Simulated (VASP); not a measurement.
# Core-hole spectrum of CdCl2

What does the core hole do to the absorption edge in CdCl2? The cell has space group R-3m. The start is a cell from a database of measured crystal structures.

Calculated with VASP 6.6.1; LDA; plane waves and PAW (Cl, Cd, Cl), in the first sound run; inputs show where later runs differ.

The database entry behind the starting cell has ideal inner coordinates that were not refined, so it need not match the best structure at ambient conditions.

**1. The starting structure**

It takes space group R-3m (No. 166, trigonal). The conventional cell has a = 3.850 Å, b = 3.850 Å, c = 17.460 Å, α = 90.00°, β = 90.00°, γ = 120.00°. Nearest to Cl lie 3 Cd at 2.66 Å. Cd has 6 Cl at 2.66 Å nearest. Farther neighbours and most contacts between anions are not listed.

Structure file:

```cif
data_structure
_symmetry_space_group_name_H-M 'P 1'
_symmetry_Int_Tables_number 1
_cell_length_a 6.2300
_cell_length_b 6.6684
_cell_length_c 6.6684
_cell_angle_alpha 60.000
_cell_angle_beta 100.276
_cell_angle_gamma 79.724
_cell_volume 224.13
loop_
_atom_site_label
_atom_site_type_symbol
_atom_site_fract_x
_atom_site_fract_y
_atom_site_fract_z
_atom_site_occupancy
Cl1 Cl 0.75000 0.75000 0.25000 1
Cd2 Cd 0.00000 0.00000 0.00000 1
Cd3 Cd 0.00000 0.33333 0.33333 1
Cd4 Cd 0.00000 0.66667 0.66667 1
Cl5 Cl 0.75000 0.08333 0.58333 1
Cl6 Cl 0.75000 0.41667 0.91667 1
Cl7 Cl 0.25000 0.25000 0.75000 1
Cl8 Cl 0.25000 0.58333 0.08333 1
Cl9 Cl 0.25000 0.91667 0.41667 1
```

**2. Supercell without a hole**

The cell without a hole gives, with ICORELEVEL = 1, the Kohn-Sham core levels of the initial state. It is a supercell, which puts a hole 6.2 Å from its nearest image.

INCAR

```
SYSTEM = CdCl2
PREC = Accurate
ENCUT = 400
EDIFF = 1E-05
NELM = 100
ISMEAR = 0
SIGMA = 0.05
LREAL = .FALSE.
ALGO = Normal
GGA = CA
NBANDS = 48
LWAVE = .FALSE.
LCHARG = .FALSE.
KPAR = 8
ICORELEVEL = 1
```

POSCAR

```
CdCl2
1.0
    0.0000000000      2.2227985364     -5.8200000000
    5.7750000000      3.3341978046      0.0000000000
    5.7750000000     -3.3341978046      0.0000000000
Cl Cd Cl
1 3 5
Direct
    0.7500000000      0.7500000000      0.2500000000
    0.0000000000      0.0000000000      0.0000000000
    0.0000000000      0.3333333333      0.3333333333
    0.0000000000      0.6666666667      0.6666666667
    0.7500000000      0.0833333333      0.5833333333
    0.7500000000      0.4166666667      0.9166666667
    0.2500000000      0.2500000000      0.7500000000
    0.2500000000      0.5833333333      0.0833333333
    0.2500000000      0.9166666667      0.4166666667
```

KPOINTS

```
Automatic mesh
0
Gamma
4 4 4
0 0 0
```

Potentials, in the order of the species: Cl, Cd and Cl (PBE family, release 64).

Started as:

```bash
mpirun -np 8 vasp_std
```

Output:

```text
[banner, memory and clock lines left out]
running    8 mpi-ranks, on    1 nodes
 distrk:  each k-point on    1 cores,    8 groups
 distr:  one band on    1 cores,    1 groups

 POSCAR found type information on POSCAR ClCdCl
 POSCAR found :  3 types and       9 ions
|                                                                             |
|           W    W    AA    RRRRR   N    N  II  N    N   GGGG   !!!           |
|           W    W   A  A   R    R  NN   N  II  NN   N  G    G  !!!           |
|           W    W  A    A  R    R  N N  N  II  N N  N  G       !!!           |
|           W WW W  AAAAAA  RRRRR   N  N N  II  N  N N  G  GGG   !            |
|           WW  WW  A    A  R   R   N   NN  II  N   NN  G    G                |
|           W    W  A    A  R    R  N    N  II  N    N   GGGG   !!!           |
|                                                                             |
|     For optimal performance we recommend to set                             |
|       NCORE = 2 up to number-of-cores-per-socket                            |
|     NCORE specifies how many cores store one orbital (NPAR=cpu/NCORE).      |
|     This setting can greatly improve the performance of VASP for DFT.       |
|     The default, NCORE=1 might be grossly inefficient on modern             |
|     multi-core architectures or massively parallel machines. Do your        |
|     Unfortunately you need to use the default for GW and RPA                |
|     calculations (for HF NCORE is supported but not extensively tested      |
|     yet).                                                                   |
|                                                                             |

|                                                                             |
|               ----> ADVICE to this user running VASP <----                  |
|                                                                             |
|     You enforced a specific xc type in the INCAR file but a different       |
|     [... a line on the potential file left out ...]
|     I HOPE YOU KNOW WHAT YOU ARE DOING!                                     |
|                                                                             |

 LDA part: xc-table for (Slater(with rela. corr.)+CA(PZ))
 , standard interpolation
 POSCAR, INCAR and KPOINTS ok, starting setup
 FFT: planning ... GRIDC
 FFT: planning ... GRID_SOFT
 FFT: planning ... GRID
 WAVECAR not read
 entering main loop
       N       E                     dE             d eps       ncg     rms          rms(c)
DAV:   1     0.528182814083E+03    0.52818E+03   -0.32725E+04  2320   0.120E+03
DAV:   2     0.111432717532E+02   -0.51704E+03   -0.50211E+03  2752   0.318E+02
DAV:   3    -0.289871594571E+02   -0.40130E+02   -0.39856E+02  2680   0.897E+01
DAV:   4    -0.296303919673E+02   -0.64323E+00   -0.64230E+00  2704   0.120E+01
DAV:   5    -0.296442313703E+02   -0.13839E-01   -0.13838E-01  2784   0.171E+00    0.133E+01
DAV:   6    -0.279658158252E+02    0.16784E+01   -0.34173E+00  3104   0.184E+01    0.111E+01
DAV:   7    -0.278781839981E+02    0.87632E-01   -0.11559E+00  2680   0.519E+00    0.546E+00
DAV:   8    -0.278653862920E+02    0.12798E-01   -0.29126E-01  2680   0.408E+00    0.789E-01
DAV:   9    -0.278540436467E+02    0.11343E-01   -0.36977E-02  2752   0.179E+00    0.351E-01
DAV:  10    -0.278543414745E+02   -0.29783E-03   -0.40545E-03  2616   0.281E-01    0.162E-01
DAV:  11    -0.278543676195E+02   -0.26145E-04   -0.97399E-05  2768   0.494E-02    0.480E-02
DAV:  12    -0.278543745805E+02   -0.69610E-05   -0.15430E-05  1768   0.273E-02
   1 F= -.27854375E+02 E0= -.27854375E+02  d E =-.708092E-13
```

Wall time 19 s (8 MPI ranks of Intel Xeon 6975P-C (Granite Rapids), shared host); peak memory 2.5 GiB.

Lines that name or quote the potential files are left out of all logs, and their timing lines are given in words.

OUTCAR, selected parts (step 2):

```text
ion  position               nearest neighbor table
   1  0.750  0.750  0.250-   2 2.66   3 2.66   4 2.66
   2  0.000  0.000  0.000-   1 2.66   7 2.66   6 2.66   5 2.66   8 2.66   9 2.66
   3  0.000  0.333  0.333-   6 2.66   9 2.66   8 2.66   5 2.66   1 2.66   7 2.66
   4  0.000  0.667  0.667-   5 2.66   8 2.66   6 2.66   9 2.66   1 2.66   7 2.66
   5  0.750  0.083  0.583-   4 2.66   3 2.66   2 2.66
   6  0.750  0.417  0.917-   3 2.66   4 2.66   2 2.66
   7  0.250  0.250  0.750-   2 2.66   3 2.66   4 2.66
   8  0.250  0.583  0.083-   4 2.66   3 2.66   2 2.66
   9  0.250  0.917  0.417-   3 2.66   4 2.66   2 2.66

  LATTYP: Found a base centered monoclinic cell.
 ALAT       =     6.6683956092
 B/A-ratio  =     1.7320508076
 C/A-ratio  =     0.9342617201
 COS(beta)  =    -0.3567879601

 Subroutine GETGRP returns: Found  2 space group operations
 (whereof  2 operations were pure point group operations)

The static configuration has the point symmetry C_1h.

 Found     24 irreducible k-points:

   k-points           NKPTS =     24   k-points in BZ     NKDIM =     24   number of bands    NBANDS=     48

   dimension x,y,z NGX =    42 NGY =   48 NGZ =   48
   dimension x,y,z NGXF=    84 NGYF=   96 NGZF=   96

   ENCUT  =  400.0 eV  29.40 Ry    5.42 a.u.  10.16 10.87 10.87*2*pi/ulx,y,z

   NELECT =      78.0000    total number of electrons

 k-points in reciprocal lattice and weights: Automatic mesh
   0.00000000  0.00000000  0.00000000       0.016
   0.25000000  0.00000000  0.00000000       0.031
   0.50000000  0.00000000  0.00000000       0.016
  -0.00000000  0.25000000 -0.00000000       0.062
   0.25000000  0.25000000 -0.00000000       0.062
   0.50000000  0.25000000 -0.00000000       0.062
  -0.25000000  0.25000000 -0.00000000       0.062
  -0.00000000  0.50000000 -0.00000000       0.031
   0.25000000  0.50000000 -0.00000000       0.062
[...]
0.25000000  0.50000000  0.50000000       0.031
   0.50000000  0.50000000  0.50000000       0.016

 the core state eigenenergies are
   1-  1s  -2743.0985  2s   -244.7658  2p   -183.6763
   2-  1s -26514.8406  2s  -3931.9343  2p  -3527.1953  3s   -728.7488  3p   -596.0379
       3d   -388.4915  4s   -100.8194  4p    -61.8676
   3-  1s -26514.8406  2s  -3931.9344  2p  -3527.1953  3s   -728.7488  3p   -596.0379
       3d   -388.4915  4s   -100.8195  4p    -61.8676
   4-  1s -26514.8406  2s  -3931.9344  2p  -3527.1953  3s   -728.7488  3p   -596.0379
       3d   -388.4915  4s   -100.8195  4p    -61.8676
   5-  1s  -2743.0985  2s   -244.7658  2p   -183.6763
   6-  1s  -2743.0985  2s   -244.7658  2p   -183.6763
   7-  1s  -2743.0985  2s   -244.7659  2p   -183.6763
   8-  1s  -2743.0985  2s   -244.7659  2p   -183.6763
   9-  1s  -2743.0985  2s   -244.7659  2p   -183.6763

 E-fermi :  -0.2615

 k-point     1 :       0.0000    0.0000    0.0000
  band No.  band energies     occupation
    ...
     35      -0.8515      2.00000
     36      -0.8515      2.00000
     37      -0.7359      2.00000
     38      -0.7359      2.00000
     39      -0.7109      2.00000
     40       2.5860      0.00000
     41       4.4834      0.00000
     42       4.4834      0.00000
     43       5.3342      0.00000
     44       7.3376      0.00000
    ...

 k-point     2 :       0.2500    0.0000    0.0000
  band No.  band energies     occupation
    ...
     35      -1.0537      2.00000
     36      -0.8699      2.00000
     37      -0.8699      2.00000
     38      -0.6603      2.00000
     39      -0.6603      2.00000
     40       3.1898      0.00000
     41       4.4839      0.00000
     42       4.4839      0.00000
     43       5.3753      0.00000
     44       7.3393      0.00000
    ...

 k-point     3 :       0.5000    0.0000    0.0000
  band No.  band energies     occupation
    ...
     35      -1.0239      2.00000
     36      -0.8943      2.00000
     37      -0.8943      2.00000
     38      -0.6024      2.00000
     39      -0.6024      2.00000
     40       3.7964      0.00000
     41       4.4844      0.00000
     42       4.4844      0.00000
     43       5.3596      0.00000
     44       7.3409      0.00000
    ...

  Total       -4.8981475     -4.8991757     -4.4785410      0.0000000      0.0002642      0.0000000
  in kB      -35.0143531    -35.0217035    -32.0148010      0.0000000      0.0018885      0.0000000
  external PRESSURE =     -34.0169525 kB  Pullay stress =       0.0000000 kB

  energy-cutoff  :      400.00
  volume of cell :      224.13
      direct lattice vectors                 reciprocal lattice vectors
     0.000000000  2.222798536 -5.820000000     0.000000000  0.000000000 -0.171821306
     5.775000000  3.334197805  0.000000000     0.086580087  0.149961109  0.057273769
     5.775000000 -3.334197805  0.000000000     0.086580087 -0.149961109 -0.057273769

 POSITION                                       TOTAL-FORCE (eV/Angst)
 -----------------------------------------------------------------------------------
      5.77500      3.33420     -4.36500         0.000000     -0.000008     -0.399296
      0.00000      0.00000      0.00000         0.000000     -0.000004      0.000005
      3.85000      0.00000      0.00000         0.000002     -0.000001      0.000007
      7.70000      0.00000      0.00000        -0.000002     -0.000001      0.000007
      3.85000      0.00000     -4.36500        -0.000019     -0.000018     -0.399300
      7.70000      0.00000     -4.36500         0.000019     -0.000018     -0.399300
      5.77500     -1.11140     -1.45500         0.000000     -0.000006      0.399298
      3.85000      2.22280     -1.45500        -0.000013      0.000027      0.399290
      7.70000      2.22280     -1.45500         0.000013      0.000027      0.399290
 -----------------------------------------------------------------------------------
    total drift:                                0.000000      0.000022     -0.000037

  FREE ENERGIE OF THE ION-ELECTRON SYSTEM (eV)
  ---------------------------------------------------
  free  energy   TOTEN  =       -27.8543745805 eV

  energy  without entropy=      -27.8543745805  energy(sigma->0) =      -27.85437458

[... 3 further parts left out ...]
```

These are scalar-relativistic Kohn-Sham levels of the ground state, with no core hole, so they are not binding energies. The PAW data sets were made with PBE, though LDA sets exist; this is a small mismatch.

Numbers from this step:

```
free energy (TOTEN) : -27.85 eV
Fermi energy        : -0.2615 eV
pressure            : -3.402 GPa
```

The two shallowest core shells, for the first atom of each element alone. Core levels, by row:

| atom | shell | level below the valence-band top (eV) |
| --- | --- | --- |
| Cl1 | 2s | 244.3 |
| Cl1 | 2p | 183.2 |
| Cd2 | 4s | 100.3 |
| Cd2 | 4p | 61.36 |

(Part 1 of 2 ends here.)

[Lines on the potential files, build, host, timing and source positions are cut from VASP's logs without a mark.]

[Logs are printed without paths, hosts, clocks, repeated set-up lines and the standing remarks that a program may print on its own settings, such as how far it seeks lower states.]

[Hosts, paths, dates, database ids (printed as entryN), source tags and the programs' standing remarks are cut or masked in the printed files.]
